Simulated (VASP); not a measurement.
# TiAs in VASP: further runs

Runs on TiAs. Level: PBEsol. Tasks: single point.

All numbers are computed with VASP 6.6.1; they aren't measurements. Logs are shortened: lines on timing, memory, paths and dates and some standing lists are left out, and cuts for length are marked.

**1. The cell of the first run**

The typed cell holds 8 atoms: a = 3.650 Å, b = 3.650 Å, c = 12.300 Å, α = 90.00°, β = 90.00°, γ = 120.00°.

**2. Single point, PBEsol**

INCAR reads:

```
  PREC = Accurate
  ENCUT = 500
  EDIFF = 1E-6
  ISMEAR = -1
  SIGMA = 0.02
  LREAL = F
  LASPH = T
  NELM = 120
  ALGO = Normal
  ISIF = 2
  LWAVE = F
  LCHARG = F
  GGA = PS
  NBANDS = 44
  GGA_COMPAT = F
```

KPOINTS reads:

```
Automatic mesh
0
Gamma
  8 8 2
```

POSCAR reads:

```
TiAs
1.0
    3.6500000000      0.0000000000      0.0000000000
   -1.8250000000      3.1609927238      0.0000000000
    0.0000000000      0.0000000000     12.3000000000
As Ti
4 4
Direct
    0.6666666667      0.3333333333      0.2500000000
    0.3333333333      0.6666666667      0.7508130081
    0.0000000000      0.0000000000      0.5000000000
    0.0000000000      0.0000000000      0.0000000000
    0.6666666667      0.3333333333      0.8750000000
    0.3333333333      0.6666666667      0.3750000000
    0.6666666667      0.3333333333      0.6250000000
    0.3333333333      0.6666666667      0.1250000000
```

Potentials or basis: VASP PAW PBE potentials, release 64 (As, Ti_sv).

The run is started by

```console
> cat potpaw_PBE.64/As/POTCAR potpaw_PBE.64/Ti_sv/POTCAR > POTCAR
> mpirun -np 1 vasp_std > vasp.out
```

OUTCAR:

```text
PREC = Accurate
   ENCUT = 500
   EDIFF = 1E-6
   ISMEAR = -1
   LREAL = F
   LASPH = T
   NELM = 120
   ISIF = 2
   GGA = PS

 ion  position               nearest neighbor table
   1  0.667  0.333  0.250-   6 2.61   8 2.61   6 2.61   8 2.61   6 2.61   8 2.61
   2  0.333  0.667  0.751-   5 2.60   5 2.60   5 2.60   7 2.61   7 2.61   7 2.61
   3  0.000  0.000  0.500-   6 2.61   7 2.61   6 2.61   7 2.61   7 2.61   6 2.61
   4  0.000  0.000  0.000-   5 2.61   8 2.61   8 2.61   5 2.61   5 2.61   8 2.61
   5  0.667  0.333  0.875-   2 2.60   2 2.60   2 2.60   4 2.61   4 2.61   4 2.61
   6  0.333  0.667  0.375-   1 2.61   3 2.61   1 2.61   3 2.61   3 2.61   1 2.61
   7  0.667  0.333  0.625-   3 2.61   3 2.61   3 2.61   2 2.61   2 2.61   2 2.61
   8  0.333  0.667  0.125-   1 2.61   4 2.61   1 2.61   4 2.61   4 2.61   1 2.61

  LATTYP: Found a hexagonal cell.
 ALAT       =     3.6500000000
 C/A-ratio  =     3.3698630137

  Lattice vectors:

 A1 = (   3.6500000000,   0.0000000000,   0.0000000000)
 A2 = (  -1.8250000000,   3.1609927238,   0.0000000000)
 A3 = (   0.0000000000,   0.0000000000,  12.3000000000)

Analysis of symmetry for initial positions (statically):
=====================================================================
 Subroutine PRICEL returns:
 Original cell was already a primitive cell.

 Routine SETGRP: Setting up the symmetry group for a
 hexagonal supercell.

 Subroutine GETGRP returns: Found  6 space group operations
 (whereof  6 operations were pure point group operations)
 out of a pool of 24 trial point group operations.

The static configuration has the point symmetry C_3v.

Analysis of symmetry for dynamics (positions and initial velocities):
=====================================================================
 Subroutine PRICEL returns:
 Original cell was already a primitive cell.

 Routine SETGRP: Setting up the symmetry group for a
 hexagonal supercell.

 Subroutine GETGRP returns: Found  6 space group operations
 (whereof  6 operations were pure point group operations)
 out of a pool of 24 trial point group operations.

The dynamic configuration has the point symmetry C_3v.

 Subroutine INISYM returns: Found  6 space group operations
 (whereof  6 operations are pure point group operations),
[... 103 lines left out ...]
   EDIFF  = 0.1E-05   stopping-criterion for ELM
   LREAL  =      F    real-space projection
   EDIFFG = 0.1E-04   stopping-criterion for IOM
   NSW    =      0    number of steps for IOM
   IBRION =     -1    ionic relax: 0-MD 1-quasi-New 2-CG
   NFREE  =      0    steps in history (QN), initial steepest desc. (CG)
   ISIF   =      2    stress and relaxation
   ISYM   =      2    0-nonsym 1-usesym 2-fastsym
   POTIM  = 0.5000    time-step for ionic-motion
   TEBEG  =    0.0;   TEEND  =   0.0 temperature during run
   PSTRESS=    0.0 pullay stress
   NELECT =      68.0000    total number of electrons
   NUPDOWN=      -1.0000    fix difference up-down
   EMIN   =  10.00;   EMAX   =-10.00  energy-range for DOS
   EFERMI =   0.00;   METHOD = LEGACY
   ISMEAR =    -1;   SIGMA  =   0.02  broadening in eV -4-tet -1-fermi 0-gaus
   EFERMI_NEDOS =   21; number of points for ismear=-14 and -15
   IALGO  =     38    algorithm
   IMIX   =      4    mixing-type and parameters
     AMIX     =   0.40;   BMIX     =  1.00
     AMIX_MAG =   1.60;   BMIX_MAG =  1.00
  volume/ion in A,a.u.               =      17.74       119.71
  Fermi-wavevector in a.u.,A,eV,Ry     =   1.281063  2.420859 22.328842  1.641124
  Thomas-Fermi vector in A             =   2.413455
   LORBIT       =      0    0 simple, 1 ext, 2 COOP (PROOUT), +10 PAW based schemes
   GGA     = PS    functional components
   LHFCALC =     F    Hartree Fock is set to
   AEXX    =    0.0000 exact exchange contribution
   IVDW    =     0    specifies the selected vdW correction
   LEPSILON=     F    determine dielectric tensor
   LRPA    =     F    only Hartree local field effects (RPA)
 non-spin polarized calculation
  energy-cutoff  :      500.00
  volume of cell :      141.91
 maximum number of plane-waves:      3644
 NGX is ok and might be reduce to    28
   NGX = 13   NGY = 13   NGZ = 45

 number of electron      67.9999979 magnetization

 Free energy of the ion-electron system (eV)
  ---------------------------------------------------
  ext. energy  EPLUGINS =         0.00000000
  ---------------------------------------------------
  free energy    TOTEN  =       -61.29028618 eV

  energy without entropy =      -61.27988453  energy(sigma->0) =      -61.28508535

 E-fermi :   7.6105     XC(G=0): -11.2247

 val. band max:        7.5996401918   @ k =   0.3750   0.2500   0.0000
 cond. band min:       7.6220053861   @ k =   0.2500   0.2500   0.0000
 fundamental gap:      0.0223651943
 Fermi energy:         7.6104750818

 k-point     1 :       0.0000    0.0000    0.0000
  band No.  band energies     occupation
      1     -49.6491      2.00000
      2     -49.6462      2.00000
      3     -49.6365      2.00000
      4     -49.6329      2.00000
      5     -26.0462      2.00000
      6     -26.0245      2.00000
[... 929 lines left out ...]
     43       9.1863      0.00000
     44       9.1882      0.00000

------------------------ aborting loop because EDIFF is reached ----------------------------------------

  FORCE on cell =-STRESS in cart. coord.  units (eV):
  Direction    XX          YY          ZZ          XY          YZ          ZX
  --------------------------------------------------------------------------------------
  -------------------------------------------------------------------------------------
  Total       -4.9384892     -4.9384892     -5.3251384     -0.0000000      0.0000000      0.0000000
  in kB      -55.7549226    -55.7549226    -60.1201437     -0.0000000      0.0000000      0.0000000
  external PRESSURE =     -57.2099963 kB  Pullay stress =       0.0000000 kB

 VOLUME and BASIS-vectors are now :
 -----------------------------------------------------------------------------
  energy-cutoff  :      500.00
  volume of cell :      141.91
      direct lattice vectors                 reciprocal lattice vectors
     3.650000000  0.000000000  0.000000000     0.273972603  0.158178156  0.000000000
    -1.825000000  3.160992724  0.000000000     0.000000000  0.316356312  0.000000000
     0.000000000  0.000000000 12.300000000     0.000000000  0.000000000  0.081300813

 POSITION                                       TOTAL-FORCE (eV/Angst)
 -----------------------------------------------------------------------------------
      1.82500      1.05366      3.07500        -0.000000     -0.000000      0.002500
     -0.00000      2.10733      9.23500        -0.000000     -0.000000     -0.106426
      0.00000      0.00000      6.15000        -0.000000     -0.000000      0.013148
      0.00000      0.00000      0.00000        -0.000000     -0.000000      0.014621
      1.82500      1.05366     10.76250         0.000000      0.000000      0.912845
     -0.00000      2.10733      4.61250         0.000000     -0.000000      0.868898
      1.82500      1.05366      7.68750         0.000000      0.000000     -0.831302
     -0.00000      2.10733      1.53750        -0.000000      0.000000     -0.874283
 -----------------------------------------------------------------------------------
    total drift:                                0.000000     -0.000000      0.000129

  FREE ENERGIE OF THE ION-ELECTRON SYSTEM (eV)
  ---------------------------------------------------
  free  energy   TOTEN  =       -61.2902861829 eV

  energy  without entropy=      -61.2798845253  energy(sigma->0) =      -61.28508535
```

OSZICAR:

```text
N       E                     dE             d eps       ncg     rms          rms(c)
DAV:   1     0.821465253002E+03    0.82147E+03   -0.32097E+04  1760   0.166E+03
DAV:   2     0.471186793880E+02   -0.77435E+03   -0.75472E+03  1768   0.512E+02
DAV:   3    -0.581831675387E+02   -0.10530E+03   -0.10293E+03  2668   0.163E+02
DAV:   4    -0.701765900626E+02   -0.11993E+02   -0.11912E+02  2680   0.479E+01
DAV:   5    -0.708694956054E+02   -0.69291E+00   -0.69188E+00  2616   0.107E+01    0.224E+01
DAV:   6    -0.617897951269E+02    0.90797E+01   -0.75942E+01  2316   0.498E+01    0.636E+00
DAV:   7    -0.613455992477E+02    0.44420E+00   -0.95990E+00  2388   0.178E+01    0.402E+00
DAV:   8    -0.614146982824E+02   -0.69099E-01   -0.16834E+00  2600   0.701E+00    0.327E+00
DAV:   9    -0.613318674885E+02    0.82831E-01   -0.20394E+00  2564   0.509E+00    0.178E+00
DAV:  10    -0.613318397708E+02    0.27718E-04   -0.75276E-01  2564   0.365E+00    0.177E+00
DAV:  11    -0.612908092924E+02    0.41030E-01   -0.40098E-01  2544   0.225E+00    0.405E-01
DAV:  12    -0.612914671186E+02   -0.65783E-03   -0.29923E-02  2920   0.112E+00    0.375E-01
DAV:  13    -0.612904548822E+02    0.10122E-02   -0.17668E-02  2692   0.815E-01    0.174E-01
DAV:  14    -0.612903273808E+02    0.12750E-03   -0.21749E-03  2728   0.322E-01    0.497E-02
DAV:  15    -0.612902852491E+02    0.42132E-04   -0.52954E-04  2712   0.143E-01    0.175E-02
DAV:  16    -0.612902866893E+02   -0.14402E-05   -0.31270E-05  2448   0.428E-02    0.926E-03
DAV:  17    -0.612902861829E+02    0.50638E-06   -0.28096E-06  1880   0.115E-02
   1 F= -.61290286E+02 E0= -.61285085E+02  d E =-.104017E-01
```

stdout:

```text
POSCAR found type information on POSCAR AsTi
 POSCAR found :  2 types and       8 ions
 scaLAPACK will be used
 -----------------------------------------------------------------------------
|                                                                             |
|                                                                             |
|     You enforced a specific xc type in the INCAR file but a different       |
|     I HOPE YOU KNOW WHAT YOU ARE DOING!                                     |
|                                                                             |
 -----------------------------------------------------------------------------

 LDA part: xc-table for (Slater+PW92), standard interpolation
 POSCAR, INCAR and KPOINTS ok, starting setup
 FFT: planning ... GRIDC
 FFT: planning ... GRID_SOFT
 FFT: planning ... GRID
 WAVECAR not read
 entering main loop
```

It took 2.6 min on 1 thread of Intel Xeon Platinum 8259CL at 2.50GHz (Skylake/Cascade Lake), shared host; peak memory 0.29 GiB.

Results:

```
Free energy            : -61.2903 eV
Pressure               : -5.7 GPa
Largest force          : 0.913 eV/Å
Band gap on the k mesh : zero (bands 34 and 35 overlap by 0.35 eV)
```

Forces on the atoms (eV/Å):
```
As   0.000  0.000  0.003
As   0.000  0.000 -0.106
As   0.000  0.000  0.013
As   0.000  0.000  0.015
Ti   0.000  0.000  0.913
Ti   0.000  0.000  0.869
Ti   0.000  0.000 -0.831
Ti   0.000  0.000 -0.874
```

Caveat: the cell stands under tension; the PAW data sets were made with another functional, which shifts forces and pressure a little.

**3. Single point, PBEsol**

INCAR reads:

```
SYSTEM = TiAs
PREC = Accurate
ENCUT = 500
EDIFF = 1E-6
ISMEAR = -1
SIGMA = 0.02
LREAL = .False.
LASPH = .True.
NELM = 120
ALGO = Normal
ISIF = 2
LWAVE = .False.
LCHARG = .True.
GGA = PS
LELF = .True.
LVHAR = .True.
NBANDS = 44
GGA_COMPAT = .False.
```

KPOINTS reads:

```
regular mesh
0
Gamma
  8 8 2
  0 0 0
```

Changes to POSCAR since step 2:

```diff
@@ -9,3 +9,3 @@
     0.6666666667      0.3333333333      0.2500000000
-    0.3333333333      0.6666666667      0.7508130081
+    0.3333333333      0.6666666667      0.7491869919
     0.0000000000      0.0000000000      0.5000000000
```

Potentials or basis: VASP PAW PBE potentials, release 64 (As, Ti_sv).

The run is started by

```console
> cat potpaw_PBE.64/As/POTCAR potpaw_PBE.64/Ti_sv/POTCAR > POTCAR
> mpirun -np 1 vasp_std > vasp.out
```

OUTCAR:

```text
SYSTEM = TiAs
   PREC = Accurate
   ENCUT = 500
   EDIFF = 1E-6
   ISMEAR = -1
   LREAL = .False.
   LASPH = .True.
   NELM = 120
   ISIF = 2
   GGA = PS

 ion  position               nearest neighbor table
   1  0.667  0.333  0.250-   6 2.61   8 2.61   6 2.61   8 2.61   6 2.61   8 2.61
   2  0.333  0.667  0.749-   7 2.60   7 2.60   7 2.60   5 2.61   5 2.61   5 2.61
   3  0.000  0.000  0.500-   6 2.61   7 2.61   6 2.61   7 2.61   7 2.61   6 2.61
   4  0.000  0.000  0.000-   5 2.61   8 2.61   8 2.61   5 2.61   5 2.61   8 2.61
   5  0.667  0.333  0.875-   4 2.61   4 2.61   4 2.61   2 2.61   2 2.61   2 2.61
   6  0.333  0.667  0.375-   1 2.61   3 2.61   1 2.61   3 2.61   3 2.61   1 2.61
   7  0.667  0.333  0.625-   2 2.60   2 2.60   2 2.60   3 2.61   3 2.61   3 2.61
   8  0.333  0.667  0.125-   1 2.61   4 2.61   1 2.61   4 2.61   4 2.61   1 2.61

  LATTYP: Found a hexagonal cell.
 ALAT       =     3.6500000000
 C/A-ratio  =     3.3698630137

  Lattice vectors:

 A1 = (   3.6500000000,   0.0000000000,   0.0000000000)
 A2 = (  -1.8250000000,   3.1609927238,   0.0000000000)
 A3 = (   0.0000000000,   0.0000000000,  12.3000000000)
[... 187 lines left out ...]
 Fermi energy:         7.6104637739

 k-point     1 :       0.0000    0.0000    0.0000
  band No.  band energies     occupation
      1     -49.6492      2.00000
      2     -49.6463      2.00000
      3     -49.6365      2.00000
      4     -49.6329      2.00000
      5     -26.0462      2.00000
      6     -26.0246      2.00000
[... 929 lines left out ...]
     43       9.1866      0.00000
     44       9.1876      0.00000

------------------------ aborting loop because EDIFF is reached ----------------------------------------

  FORCE on cell =-STRESS in cart. coord.  units (eV):
  Direction    XX          YY          ZZ          XY          YZ          ZX
  --------------------------------------------------------------------------------------
  -------------------------------------------------------------------------------------
  Total       -4.9365822     -4.9365822     -5.3236348     -0.0000000     -0.0000000      0.0000000
  in kB      -55.7333926    -55.7333926    -60.1031686     -0.0000000     -0.0000000      0.0000000
  external PRESSURE =     -57.1899846 kB  Pullay stress =       0.0000000 kB

 VOLUME and BASIS-vectors are now :
 -----------------------------------------------------------------------------
  energy-cutoff  :      500.00
  volume of cell :      141.91
      direct lattice vectors                 reciprocal lattice vectors
     3.650000000  0.000000000  0.000000000     0.273972603  0.158178156  0.000000000
    -1.825000000  3.160992724  0.000000000     0.000000000  0.316356312  0.000000000
     0.000000000  0.000000000 12.300000000     0.000000000  0.000000000  0.081300813

 POSITION                                       TOTAL-FORCE (eV/Angst)
 -----------------------------------------------------------------------------------
      1.82500      1.05366      3.07500         0.000000     -0.000000     -0.002644
     -0.00000      2.10733      9.21500         0.000000     -0.000000      0.106441
      0.00000      0.00000      6.15000         0.000000     -0.000000     -0.014483
      0.00000      0.00000      0.00000         0.000000     -0.000000     -0.013181
      1.82500      1.05366     10.76250         0.000000      0.000000      0.831175
     -0.00000      2.10733      4.61250        -0.000000      0.000000      0.874050
      1.82500      1.05366      7.68750         0.000000     -0.000000     -0.912597
     -0.00000      2.10733      1.53750        -0.000000      0.000000     -0.868761
 -----------------------------------------------------------------------------------
    total drift:                                0.000000      0.000000     -0.000151

  FREE ENERGIE OF THE ION-ELECTRON SYSTEM (eV)
  ---------------------------------------------------
  free  energy   TOTEN  =       -61.2902861496 eV

  energy  without entropy=      -61.2798845632  energy(sigma->0) =      -61.28508536
```

OSZICAR:

```text
N       E                     dE             d eps       ncg     rms          rms(c)
DAV:   1     0.821471689636E+03    0.82147E+03   -0.32098E+04  1760   0.166E+03
DAV:   2     0.471142537732E+02   -0.77436E+03   -0.75472E+03  1768   0.512E+02
DAV:   3    -0.582955186706E+02   -0.10541E+03   -0.10304E+03  2684   0.163E+02
DAV:   4    -0.701762300815E+02   -0.11881E+02   -0.11796E+02  2680   0.478E+01
DAV:   5    -0.708696307955E+02   -0.69340E+00   -0.69234E+00  2632   0.106E+01    0.224E+01
DAV:   6    -0.617900123286E+02    0.90796E+01   -0.75960E+01  2316   0.498E+01    0.636E+00
DAV:   7    -0.613454849644E+02    0.44453E+00   -0.96026E+00  2388   0.178E+01    0.402E+00
DAV:   8    -0.614256251973E+02   -0.80140E-01   -0.17908E+00  2608   0.726E+00    0.331E+00
DAV:   9    -0.613235960820E+02    0.10203E+00   -0.19914E+00  2560   0.520E+00    0.164E+00
DAV:  10    -0.613319113756E+02   -0.83153E-02   -0.73194E-01  2560   0.371E+00    0.177E+00
DAV:  11    -0.612905034968E+02    0.41408E-01   -0.39641E-01  2536   0.216E+00    0.380E-01
DAV:  12    -0.612917208765E+02   -0.12174E-02   -0.30195E-02  2928   0.119E+00    0.397E-01
DAV:  13    -0.612903553331E+02    0.13655E-02   -0.16609E-02  2552   0.825E-01    0.153E-01
DAV:  14    -0.612903167277E+02    0.38605E-04   -0.18848E-03  2580   0.306E-01    0.415E-02
DAV:  15    -0.612902852067E+02    0.31521E-04   -0.41141E-04  2672   0.130E-01    0.168E-02
DAV:  16    -0.612902866114E+02   -0.14047E-05   -0.25724E-05  2276   0.406E-02    0.847E-03
DAV:  17    -0.612902861496E+02    0.46178E-06   -0.21504E-06  1728   0.106E-02
   1 F= -.61290286E+02 E0= -.61285085E+02  d E =-.104016E-01
```

It took 2.5 min on 1 thread of Intel Xeon Platinum 8259CL at 2.50GHz (Skylake/Cascade Lake), shared host; peak memory 0.29 GiB.

What came out:

| Property | Result |
| --- | --- |
| Free energy | -61.2903 eV |
| Pressure | -5.7 GPa |
| Largest force | 0.913 eV/Å |
| Band gap on the k mesh | zero (bands 34 and 35 overlap by 0.35 eV) |

Forces in eV/Å, atoms in the order of the input:
```
As   0.000  0.000 -0.003
As   0.000  0.000  0.106
As   0.000  0.000 -0.014
As   0.000  0.000 -0.013
Ti   0.000  0.000  0.831
Ti   0.000  0.000  0.874
Ti   0.000  0.000 -0.913
Ti   0.000  0.000 -0.869
```

Stress tensor (GPa, compression positive):
```
-5.57  0.00  0.00
 0.00 -5.57  0.00
 0.00  0.00 -6.01
```

Caveat: the cell stands under tension; the PAW data sets were made with another functional, which shifts forces and pressure a little.

**4. Single point, PBEsol**

INCAR reads:

```
PREC = Accurate ; ENCUT = 500
EDIFF = 1E-6 ; ISMEAR = -1
SIGMA = 0.02 ; LREAL = F
LASPH = T ; NELM = 120
ALGO = Normal ; ISIF = 2
LWAVE = F ; LCHARG = F
GGA = PS ; NBANDS = 44
GGA_COMPAT = F
```

KPOINTS reads:

```
Automatic mesh
0
Gamma
  8 8 2
```

Changes to POSCAR since step 3:

```diff
@@ -9,3 +9,3 @@
     0.6666666667      0.3333333333      0.2500000000
-    0.3333333333      0.6666666667      0.7491869919
+    0.3333333333      0.6666666667      0.7500000000
     0.0000000000      0.0000000000      0.5000000000
```

The run is started by

```console
> cat potpaw_PBE.64/As/POTCAR potpaw_PBE.64/Ti_sv/POTCAR > POTCAR
> mpirun -np 1 vasp_std > vasp.out
```

Wall time 2.2 min (1 thread of Intel Xeon Platinum 8259CL at 2.50GHz (Skylake/Cascade Lake), shared host); peak memory 0.29 GiB.

Results (log left out):

| Quantity | Value |
| --- | --- |
| Free energy | -61.2908 eV |
| Pressure | -5.7 GPa |
| Largest force | 0.872 eV/Å |
| Band gap on the k mesh | zero (bands 34 and 35 overlap by 0.35 eV) |

Forces on the atoms (eV/Å):
```
As   0.000  0.000  0.000
As   0.000  0.000  0.000
As   0.000  0.000  0.000
As   0.000  0.000  0.000
Ti   0.000  0.000  0.872
Ti   0.000  0.000  0.872
Ti   0.000  0.000 -0.872
Ti   0.000  0.000 -0.872
```

Stress tensor (GPa, compression positive):
```
-5.55  0.00  0.00
 0.00 -5.55  0.00
 0.00  0.00 -5.99
```

Levels at points of the mesh, in eV from the Fermi level:
```tsv
k point	band 32	band 33	band 34	band 35	band 36	band 37
(0.00, 0.00, 0.00)	-0.25	-0.19	-0.19	0.26	0.26	0.45
(0.50, 0.00, 0.00)	-1.63	-1.42	-0.58	-0.19	0.75	0.91
(0.00, 0.00, 0.50)	-1.02	-0.11	-0.11	-0.11	-0.11	0.39
(0.50, 0.00, 0.50)	-1.78	-1.22	-1.22	0.46	0.46	1.08
```

Caveat: the cell stands under tension; the PAW data sets were made with another functional, which shifts forces and pressure a little.
